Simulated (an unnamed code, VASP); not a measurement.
# Cross-check of CdSe (Cadmoselite) between VASP and the unnamed code

Wanted: the spread between two codes on one cell, functional and k mesh.

Program: the unnamed code. Level of theory: plane waves, with VASP 6.6.1 beside it; single point at PBE, single point at r2SCAN and single point at LDA. Results are calculated unless marked as measured.

The database entry behind the starting cell differs from later determinations by our own check (inner coordinate of an old entry), so it need not match the best structure at ambient conditions.

### 1. The structure

It takes space group P6_3mc (No. 186, hexagonal). Conventional cell: a = 4.300 Å, b = 4.300 Å, c = 7.020 Å, α = 90.00°, β = 90.00°, γ = 120.00°. Cd has 4 Se at 2.61 to 2.70 Å nearest. Nearest to Se lie 4 Cd at 2.61 to 2.70 Å. Farther neighbours and most contacts between anions are not listed.

### 2. The unnamed code: single point, PBE

The unnamed code runs on its default PAW (the set named soft_2) files.

A single point gives forces, pressure and levels at one fixed geometry, so differences don't come from the geometry; what else differs is listed under the comparison.

The input, input.yaml:

```yaml
crystal:
  lattice:
    - [4.3, 0.0, 0.0]
    - [-2.15, 3.7239092363, 0.0]
    - [0.0, 0.0, 7.02]
  atoms:
    - { symbol: Cd, position: [0.6666666667, 0.3333333333, 0.5] }
    - { symbol: Cd, position: [0.3333333333, 0.6666666667, 0.0] }
    - { symbol: Se, position: [0.6666666667, 0.3333333333, 0.885] }
    - { symbol: Se, position: [0.3333333333, 0.6666666667, 0.385] }
hamiltonian:
  xc: pbe
  pseudopotentials: { kind: paw }
kpoints:
  mp_grid: { grid: [9, 9, 5] }
scf:
  occupations: { method: gaussian, width: 0.05 }
  n_extra_bands: 5
output:
  forces: true
  stress: true
  eigenvalues: true
```

Launch:

```bash
$ dft run input.yaml --threads 2 --pin off --max-ram 4608MiB --backend cpu --events-out ev --progress --plain --runs-dir out
```

Numbers of over 12 decimals in the logs are rounded to 6 here.

Output:

```text
scf.n_extra_bands = 5 over 36 filled bands (N_el = 72.0): the run solves 41 bands
Engine: dft, aarch64-unknown-linux-gnu
Pseudopotentials: kind: paw
Pseudopotential: Cd, paw, valence charge 20, recommended cutoff 420 eV (normal), Cd.paw
Pseudopotential: Se, paw, valence charge 16, recommended cutoff 420 eV (normal), Se.paw
Functional definition: PBE
  parameter kappa = 0.804
  parameter beta = 0.066725
  exchange = pbe_x(kappa = kappa, mu = beta*pi^2/3)
  correlation = pbe_c(beta = beta)
Crystal: 4 atoms, lattice volume = 112.410 Å³
Basis set: ecut = 420 eV, 2189 PW (Γ), exchange–correlation on 60×60×96 points (8 copies of the dense FFT grid, shifted against one another)
Bands: 41, of which v1, the nominal top of the filled ones, is band 36 counted from 1 (35 counted from 0)
Symmetry: 12 space group operations
Space group: P63mc (ITA 186), of the structure as read, at distance tolerance 4.8e-5 Å
k-points: 36 of 405 (time reversal used)
Non-local potential: Cd, projectors of the file, l = 0: 3, l = 1: 2, l = 2: 2, l = 3: 1
Non-local potential: Se, projectors of the file, l = 0: 2, l = 1: 2, l = 2: 3, l = 3: 1
PAW form: soft (Blöchl's): semilocal exchange-correlation on the pseudo side does not see the compensation charge
PAW one-centre angular grid: Cd, 590 points (default); XC on 64 Gauss nodes
PAW one-centre angular grid: Se, 590 points (default); XC on 64 Gauss nodes
Initial density: superposition of atomic densities (neutral atoms: chi_scale 0, normalization atom), corrected by the library's trained network
Initial wavefunctions: pseudopotential atomic-orbital guess
Functional: x = pbe(κ = 0.804, μ = 0.219515), c = pbe(β = 0.066725)
SCF iter   1: F=—  HF=-27449.511180 eV  |F-HF|=—  |Δ(HF+E_count)|=         —  Δρ=9.16e-4  dr2=1.87e-3  ethr=1.77e-3  ⟨swp⟩=6.0  Hψ=5152  notcnv=0
preconditioner: auto → Resta (q_TF=auto, 2.533 Å⁻¹)  ε∞=4.6  [insulator: Δε(μ)=0.690 eV  Ē_g=11.092 eV  σ=0.050 eV  W_gap=1.00  n_scr=34 (ndim 8)  ℏωp=21.0 eV  f_vac=0.201  D(μ)=0.00/eV (n_scr^D=0)  ε∞_Penn≈4.6]
SCF iter   2: F=—  HF=-27449.512416 eV  |F-HF|=—  |Δ(HF+E_count)|=   1.24e-3  Δρ=5.21e-4  dr2=5.58e-4  ethr=2.60e-6  ⟨swp⟩=2.0  Hψ=2412  notcnv=0
SCF iter   3: F=—  HF=-27449.512448 eV  |F-HF|=—  |Δ(HF+E_count)|=   3.24e-5  Δρ=2.27e-4  dr2=4.75e-5  ethr=7.75e-7  ⟨swp⟩=2.0  Hψ=2088  notcnv=0  defer=2
SCF iter   4: F=—  HF=-27449.512498 eV  |F-HF|=—  |Δ(HF+E_count)|=   4.99e-5  Δρ=1.04e-4  dr2=1.30e-5  ethr=6.59e-8  ⟨swp⟩=2.6  Hψ=2552  notcnv=0  defer=1
SCF iter   5: F=—  HF=-27449.512515 eV  |F-HF|=—  |Δ(HF+E_count)|=   1.73e-5  Δρ=3.45e-5  dr2=2.18e-6  ethr=1.80e-8  ⟨swp⟩=2.0  Hψ=2039  notcnv=0  defer=2
SCF iter   6: F=—  HF=-27449.512517 eV  |F-HF|=—  |Δ(HF+E_count)|=   2.00e-6  Δρ=1.15e-5  dr2=1.45e-7  ethr=3.03e-9  ⟨swp⟩=2.0  Hψ=2171  notcnv=0  defer=2
SCF iter   7: F=-27449.512518 eV  HF=-27449.512518 eV  |F-HF|=4.61e-9  |Δ(HF+E_count)|=   3.03e-7  Δρ=6.80e-6  dr2=4.47e-8  ethr=1.39e-10  ⟨swp⟩=7.2  Hψ=6086  notcnv=0
SCF 1 converged in 7 iterations: F = -27449.512518 eV  dr2 = 4.47e-8
  greatest PAW one-centre occupation: 1.000 electrons in one spin orbital (limit 2), on the Cd atom at site 1 (counted from 0), in its partial waves of l = 0
SCF converged after 7 iterations
Free energy (F): -27449.512518 eV
Harris-Foulkes:  -27449.512518 eV  (|F-HF|=4.61e-9)
Internal energy: -27449.512518 eV  (E = F + TS)
E sigma→0 (E₀):  -27449.512518 eV
Fermi energy:    7.828956 eV
--- Per-component energies (eV) ---
  E_band       = -1779.273732
  E_kinetic    = 1248.237437
  E_local      = -12776.408195  (includes V_loc(G=0)·N_el)
  E_nonlocal   = -1124.726699
  E_hartree    = 6078.026018
  E_xc         = -562.480829
  E_vxc        = -640.392244  (∫ρ·V_xc dr)
  E_paw        = -11989.156331  (= ΣΔE_a)
  E_vpaw       = -642.057472  (= ΣTr[D̂ρ^β])
  E_aug_tail   = -0.001150  (compensation charges beyond the density's cutoff)
  E_ewald      = -8323.002769
  E_smearing   = -0.000000  (= −TS)
  E_closure    = -0.000000  (closes the sum)
  Σ components = -27449.512518   (vs F -27449.512518, Δ=0.00e0)
--- Forces (eV/Å), atoms counted from 1 ---
  atom   1  Cd     0.00000000     0.00000000     0.28135095
  atom   2  Cd    -0.00000000    -0.00000000     0.28135095
  atom   3  Se     0.00000000     0.00000000    -0.28134453
  atom   4  Se     0.00000000    -0.00000000    -0.28134453
  max |Σ_I F_I| component: 1.28e-5 eV/Å
--- Stress (GPa, compression-positive) ---
        3.683460       0.000000       0.000000
       -0.000000       3.683460       0.000000
        0.000000       0.000000       1.669092
  P = ⅓ Tr σ = 3.0120 GPa (30.120 kbar)
--- Band table (eV; the first three rows and the last of 36) ---
  k-point 0: bands = [... 32 lower, 6.7605, 7.4651, 7.4762, 7.4762, 8.1792, 9.5996, 13.3659, 13.3659, ... 1 higher]
  k-point 1: bands = [... 32 lower, 6.8240, 6.8240, 7.4024, 7.4024, 8.9781, 9.6688, 13.2848, 13.4167, ... 1 higher]
  k-point 2: bands = [... 32 lower, 6.9947, 6.9947, 7.2153, 7.2153, 9.6958, 9.8075, 13.0789, 13.5957, ... 1 higher]
  k-point 35: bands = [... 32 lower, 4.8058, 5.1934, 6.3496, 6.3496, 11.3810, 11.3810, 12.9306, 13.7172, ... 1 higher]
```

Elapsed: 8.1 s, on 2 threads of Arm Neoverse V1, shared host; peak memory 0.41 GiB; 15 s of CPU time.

The run ends at a pressure of 3.01 GPa, with forces up to 0.28 eV/Å.

### 3. VASP: single point, PBE

The same cell, functional, mesh and smearing now go to VASP, with its own data sets and cutoff.

Lines of VASP's logs that name or quote its potential files are left out.

The input, INCAR:

```
SYSTEM = CdSe
PREC = Accurate
ENCUT = 400
EDIFF = 1E-07
NELM = 100
ISMEAR = 0
SIGMA = 0.05
LREAL = .FALSE.
ALGO = Normal
GGA = PE
NBANDS = 68
LWAVE = .FALSE.
LCHARG = .FALSE.
KPAR = 4
LOPTICS = .TRUE.
NEDOS = 2000
CSHIFT = 0.1
```

The input, POSCAR:

```
CdSe
1.0
    4.3000000000      0.0000000000      0.0000000000
   -2.1500000000      3.7239092363      0.0000000000
    0.0000000000      0.0000000000      7.0200000000
Cd Se
2 2
Direct
    0.6666666667      0.3333333333      0.5000000000
    0.3333333333      0.6666666667      0.0000000000
    0.6666666667      0.3333333333      0.8850000000
    0.3333333333      0.6666666667      0.3850000000
```

The input, KPOINTS:

```
Automatic mesh
0
Gamma
9 9 5
0 0 0
```

Potentials, in the order of the species: Cd and Se (PBE family, release 64).

Launch:

```bash
$ mpirun -np 4 vasp_std
```

Output:

```text
[banner, memory and clock lines left out]
running    4 mpi-ranks, on    1 nodes
 distrk:  each k-point on    1 cores,    4 groups
 distr:  one band on    1 cores,    1 groups

 POSCAR found type information on POSCAR CdSe
 POSCAR found :  2 types and       4 ions
 LDA part: xc-table for (Slater+PW92), standard interpolation
 POSCAR, INCAR and KPOINTS ok, starting setup
 FFT: planning ... GRIDC
 FFT: planning ... GRID_SOFT
 FFT: planning ... GRID
 WAVECAR not read
 entering main loop
       N       E                     dE             d eps       ncg     rms          rms(c)
DAV:   1     0.269552155178E+03    0.26955E+03   -0.12008E+04  4896   0.387E+02
DAV:   2     0.376633997587E+01   -0.26579E+03   -0.23599E+03  5632   0.144E+02
DAV:   3    -0.115754225294E+02   -0.15342E+02   -0.15152E+02  5756   0.376E+01
DAV:   4    -0.116541726795E+02   -0.78750E-01   -0.78727E-01  5616   0.280E+00
DAV:   5    -0.116544616702E+02   -0.28899E-03   -0.28898E-03  5604   0.145E-01    0.893E+00
DAV:   6    -0.109441384743E+02    0.71032E+00   -0.22256E-01  5880   0.417E+00    0.692E+00
DAV:   7    -0.108970379184E+02    0.47101E-01   -0.17151E-01  5720   0.122E+00    0.261E+00
DAV:   8    -0.108983596290E+02   -0.13217E-02   -0.29667E-02  5452   0.800E-01    0.373E-01
DAV:   9    -0.108983311228E+02    0.28506E-04   -0.14736E-03  5744   0.190E-01    0.141E-01
DAV:  10    -0.108985574025E+02   -0.22628E-03   -0.23191E-04  5432   0.590E-02    0.651E-02
DAV:  11    -0.108986440176E+02   -0.86615E-04   -0.49291E-05  5492   0.193E-02    0.183E-02
DAV:  12    -0.108986528145E+02   -0.87969E-05   -0.55038E-06  5724   0.600E-03    0.703E-03
DAV:  13    -0.108986542775E+02   -0.14630E-05   -0.19069E-06  5404   0.340E-03    0.156E-03
DAV:  14    -0.108986543230E+02   -0.45523E-07   -0.62012E-08  5624   0.820E-04
   1 F= -.10898654E+02 E0= -.10898654E+02  d E =-.177686E-10
 optical routines
 imaginary and real dielectric function
 recalculating local potential from charge density
 direction            1
 direction            2
 direction            3
```

Parts of OUTCAR (step 3):

```text
ion  position               nearest neighbor table
   1  0.667  0.333  0.500-   4 2.61   4 2.61   4 2.61   3 2.70
   2  0.333  0.667  0.000-   3 2.61   3 2.61   3 2.61   4 2.70
   3  0.667  0.333  0.885-   2 2.61   2 2.61   2 2.61   1 2.70
   4  0.333  0.667  0.385-   1 2.61   1 2.61   1 2.61   2 2.70

  LATTYP: Found a hexagonal cell.
 ALAT       =     4.3000000000
 C/A-ratio  =     1.6325581395

 Subroutine GETGRP returns: Found 12 space group operations
 (whereof  6 operations were pure point group operations)

The static configuration has the point symmetry C_3v.
 The point group associated with its full space group is C_6v.

 Found     36 irreducible k-points:

   k-points           NKPTS =     36   k-points in BZ     NKDIM =     36   number of bands    NBANDS=     68

   dimension x,y,z NGX =    28 NGY =   28 NGZ =   48
   dimension x,y,z NGXF=    56 NGYF=   56 NGZF=   96

   ENCUT  =  400.0 eV  29.40 Ry    5.42 a.u.   7.01  7.01 11.45*2*pi/ulx,y,z

   NELECT =      36.0000    total number of electrons

 k-points in reciprocal lattice and weights: Automatic mesh
   0.00000000  0.00000000  0.00000000       0.002
   0.11111111  0.00000000  0.00000000       0.015
   0.22222222  0.00000000  0.00000000       0.015
   0.33333333  0.00000000  0.00000000       0.015
   0.44444444  0.00000000  0.00000000       0.015
   0.11111111  0.11111111  0.00000000       0.015
   0.22222222  0.11111111  0.00000000       0.030
   0.33333333  0.11111111  0.00000000       0.030
   0.44444444  0.11111111  0.00000000       0.015
[...]
0.33333333  0.22222222  0.40000000       0.059
   0.33333333  0.33333333  0.40000000       0.010

 average (electrostatic) potential at core
       1 -39.9777       2 -39.9777       3 -56.4398       4 -56.4398

 E-fermi :   1.1367

 k-point     1 :       0.0000    0.0000    0.0000
  band No.  band energies     occupation
    ...
     14       0.2187      2.00000
     15       0.2187      2.00000
     16       0.9269      2.00000
     17       0.9369      2.00000
     18       0.9369      2.00000
     19       1.6377      0.00000
     20       3.0533      0.00000
     21       6.8120      0.00000
     22       6.8120      0.00000
     23       7.0711      0.00000
    ...

 k-point     2 :       0.1111    0.0000    0.0000
  band No.  band energies     occupation
    ...
     14      -0.3611      2.00000
     15       0.0551      2.00000
     16       0.0558      2.00000
     17       0.8358      2.00000
     18       0.8483      2.00000
     19       2.4717      0.00000
     20       3.6181      0.00000
     21       6.4342      0.00000
     22       7.0254      0.00000
     23       7.2191      0.00000
    ...

 k-point     3 :       0.2222    0.0000    0.0000
  band No.  band energies     occupation
    ...
     14      -1.3598      2.00000
     15      -1.0011      2.00000
     16      -0.3102      2.00000
     17       0.5811      2.00000
     18       0.5850      2.00000
     19       3.3802      0.00000
     20       4.3201      0.00000
     21       6.1436      0.00000
     22       6.9209      0.00000
     23       7.4383      0.00000
    ...

  Total        2.5667876      2.5667876      1.0940201      0.0000000      0.0000000      0.0000000
  in kB       36.5843934     36.5843934     15.5930563      0.0000000      0.0000000      0.0000000
  external PRESSURE =      29.5872810 kB  Pullay stress =       0.0000000 kB

  energy-cutoff  :      400.00
  volume of cell :      112.41
      direct lattice vectors                 reciprocal lattice vectors
     4.300000000  0.000000000  0.000000000     0.232558140  0.134267504  0.000000000
    -2.150000000  3.723909236  0.000000000     0.000000000  0.268535009  0.000000000
     0.000000000  0.000000000  7.020000000     0.000000000  0.000000000  0.142450142

 POSITION                                       TOTAL-FORCE (eV/Angst)
 -----------------------------------------------------------------------------------
      2.15000      1.24130      3.51000         0.000000     -0.000000      0.291405
     -0.00000      2.48261      0.00000        -0.000000     -0.000000      0.291405
      2.15000      1.24130      6.21270         0.000000      0.000000     -0.291405
     -0.00000      2.48261      2.70270         0.000000     -0.000000     -0.291405
 -----------------------------------------------------------------------------------
    total drift:                               -0.000000     -0.000000      0.000176

  FREE ENERGIE OF THE ION-ELECTRON SYSTEM (eV)
  ---------------------------------------------------
  free  energy   TOTEN  =       -10.8986543230 eV

  energy  without entropy=      -10.8986543230  energy(sigma->0) =      -10.89865432

 plasma frequency squared (from intraband transitions) (eV^2)
  --------------------------------------------------------------------------------------
       0.000       0.000       0.000
       0.000       0.000       0.000
       0.000       0.000       0.000

[... 3 further parts left out ...]
```

With so small a gap the low-energy part of the spectrum hangs on the few k-points near the gap and is not converged.

### 4. Side by side

Known differences besides the PAW data sets themselves: the data sets hold 72 valence electrons in the unnamed code (default PAW (the set named soft_2) files) and 36 in VASP; the cutoff is 420 eV in the unnamed code and 400 eV in VASP; VASP leaves aspherical gradient terms in its spheres out (LASPH is not set), the unnamed code keeps them. Total energies have different zeros and are not compared.

Compared:

| quantity | unnamed code | VASP | difference |
| --- | --- | --- | --- |
| pressure (GPa) | 3.01 | 2.96 | +0.05 |
| gap on the k mesh (eV) | 0.703 | 0.701 | +0.002 |

Forces (eV/Å; atoms numbered as in POSCAR):

| atom | unnamed code x, y, z | VASP x, y, z |
| --- | --- | --- |
| Cd1 | 0.000, 0.000, 0.281 | 0.000, 0.000, 0.291 |
| Cd2 | 0.000, 0.000, 0.281 | 0.000, 0.000, 0.291 |
| Se3 | 0.000, 0.000, -0.281 | 0.000, 0.000, -0.291 |
| Se4 | 0.000, 0.000, -0.281 | 0.000, 0.000, -0.291 |

The forces differ by 5.8 meV/Å r.m.s., which is 3.5 % of the r.m.s. force of 0.17 eV/Å (both taken over all components). The unnamed code's pressure holds a Pulay correction of 0.03 GPa; VASP's holds none.

### 5. The unnamed code: single point, r2SCAN

With cell and atoms fixed, the geometry can't cause a difference; cores, projectors, grids and the points listed under the comparison can.

Edit input.yaml of step 2 so:

```diff
@@ -11,3 +11,3 @@
 hamiltonian:
-  xc: pbe
+  xc: r2scan
   pseudopotentials: { kind: paw }
@@ -22 +22,5 @@
   eigenvalues: true
+  write_density: true
+  write_potential: true
+  elf: true
+  volumetric_format: npy
```

Launch:

```bash
$ dft run input.yaml --threads 2 --pin off --max-ram 4608MiB --backend cpu --events-out ev --progress --plain --runs-dir out
```

Output:

```text
[...]
Crystal: 4 atoms, lattice volume = 112.410 Å³
Basis set: ecut = 500 eV, 2863 PW (Γ), exchange–correlation on 128×128×216 points (64 copies of the dense FFT grid, shifted against one another)
Bands: 41, of which v1, the nominal top of the filled ones, is band 36 counted from 1 (35 counted from 0)
Symmetry: 12 space group operations
[...]
k-point 0: bands = [... 32 lower, 6.4580, 7.1665, 7.1795, 7.1795, 8.3770, 9.7795, 13.5935, 13.5935, ... 1 higher]
  k-point 1: bands = [... 32 lower, 6.5225, 6.5225, 7.1057, 7.1057, 9.0946, 9.8506, 13.5115, 13.6396, ... 1 higher]
  k-point 2: bands = [... 32 lower, 6.6953, 6.6953, 6.9178, 6.9178, 9.8507, 9.9891, 13.2597, 13.8141, ... 1 higher]
  k-point 35: bands = [... 32 lower, 4.4614, 4.8583, 6.0353, 6.0353, 11.5688, 11.5688, 12.9293, 13.8577, ... 1 higher]
[key lines of the parts left out:]
SCF converged after 7 iterations
Free energy (F): -27495.640999 eV
Fermi energy:    7.778984 eV
P = ⅓ Tr σ = 1.5649 GPa (15.649 kbar)
```

The job ended after 23 s (2 threads; peak memory 0.6 GiB; 45 s of CPU time).

The run ends at a pressure of 1.56 GPa, with forces up to 0.28 eV/Å.

### 6. VASP: single point, r2SCAN

The same cell, functional, mesh and smearing now go to VASP, with its own data sets and cutoff.

Edit INCAR of step 3 so:

```diff
@@ -9,3 +9,4 @@
 ALGO = Normal
-GGA = PE
+METAGGA = R2SCAN
+LASPH = .TRUE.
 NBANDS = 68
```

POSCAR is that of step 3.

KPOINTS is that of step 3.

Launch:

```bash
$ mpirun -np 4 vasp_std
```

Output:

```text
[banner, memory and clock lines left out]
running    4 mpi-ranks, on    1 nodes
[...]
|                                                                             |
|               ----> ADVICE to this user running VASP <----                  |
|                                                                             |
|     You enforced a specific xc type in the INCAR file but a different       |
|     [... a line on the potential file left out ...]
|     I HOPE YOU KNOW WHAT YOU ARE DOING!                                     |
|                                                                             |

 LDA part: xc-table for (None), standard interpolation
 POSCAR, INCAR and KPOINTS ok, starting setup
[...]
entering main loop
       N       E                     dE             d eps       ncg     rms          rms(c)
DAV:   1     0.204852655889E+03    0.20485E+03   -0.12236E+04  4896   0.396E+02
DAV:   2    -0.655683856483E+02   -0.27042E+03   -0.23898E+03  5632   0.146E+02
DAV:   3    -0.814470065912E+02   -0.15879E+02   -0.15683E+02  5740   0.389E+01
DAV:   4    -0.815299954281E+02   -0.82989E-01   -0.82965E-01  5616   0.292E+00
[...]
DAV:  14    -0.717887032925E+02   -0.10977E-06   -0.69321E-07  5736   0.256E-03    0.584E-03
DAV:  15    -0.717887025771E+02    0.71546E-06   -0.11490E-07  5164   0.176E-03    0.319E-03
DAV:  16    -0.717887026156E+02   -0.38549E-07   -0.17598E-08  2868   0.503E-04
   1 F= -.71788703E+02 E0= -.71788703E+02  d E =-.206088E-11
 optical routines
 imaginary and real dielectric function
 direction            1
 direction            2
 direction            3
```

OUTCAR, selected parts (step 6):

```text
  Total        1.5061922      1.5061922      0.0288479      0.0000000      0.0000000      0.0000000
  in kB       21.4677400     21.4677400      0.4111695      0.0000000      0.0000000      0.0000000
  external PRESSURE =      14.4488832 kB  Pullay stress =       0.0000000 kB

 POSITION                                       TOTAL-FORCE (eV/Angst)
 -----------------------------------------------------------------------------------
      2.15000      1.24130      3.51000        -0.000000     -0.000000      0.286678
     -0.00000      2.48261      0.00000         0.000000      0.000000      0.286678
      2.15000      1.24130      6.21270        -0.000000      0.000000     -0.286678
     -0.00000      2.48261      2.70270         0.000000     -0.000000     -0.286678
 -----------------------------------------------------------------------------------
    total drift:                               -0.000000      0.000000      0.007502

  FREE ENERGIE OF THE ION-ELECTRON SYSTEM (eV)
  ---------------------------------------------------
  free  energy   TOTEN  =       -71.7887026156 eV

  energy  without entropy=      -71.7887026156  energy(sigma->0) =      -71.78870262

[... 2 parts as in an earlier step ...]

[... 1 further part left out ...]
[key lines of the parts left out:]
E-fermi :   0.8514
```

### 7. Comparison

What differs besides the data sets and the points named for the pairs above, as far as they apply: VASP keeps PBE cores, the unnamed code makes them for the functional; the cutoff is 500 eV in the unnamed code and 400 eV in VASP. Total energies have different zeros and are not compared.

The two programs side by side:

| quantity | unnamed code | VASP | difference |
| --- | --- | --- | --- |
| pressure (GPa) | 1.56 | 1.44 | +0.12 |
| gap on the k mesh (eV) | 1.197 | 1.186 | +0.011 |

Forces (eV/Å; atoms numbered as in POSCAR):

| atom | unnamed code x, y, z | VASP x, y, z |
| --- | --- | --- |
| Cd1 | 0.000, 0.000, 0.278 | 0.000, 0.000, 0.287 |
| Cd2 | 0.000, 0.000, 0.278 | 0.000, 0.000, 0.287 |
| Se3 | 0.000, 0.000, -0.278 | 0.000, 0.000, -0.287 |
| Se4 | 0.000, 0.000, -0.278 | 0.000, 0.000, -0.287 |

The forces differ by 5.0 meV/Å r.m.s., which is 3.0 % of the r.m.s. force of 0.17 eV/Å (both taken over all components). The unnamed code's pressure holds a Pulay correction of 0.04 GPa; VASP's holds none.

(Continued in part 2 of 2.)

[Lines on the potential files, build, host, timing and source positions are cut from VASP's logs without a mark.]

[Logs are printed without paths, hosts, clocks, repeated set-up lines and the standing remarks that a program may print on its own settings, such as how far it seeks lower states.]

[Hosts, paths, dates, database ids (printed as entryN), source tags and the programs' standing remarks are cut or masked in the printed files.]
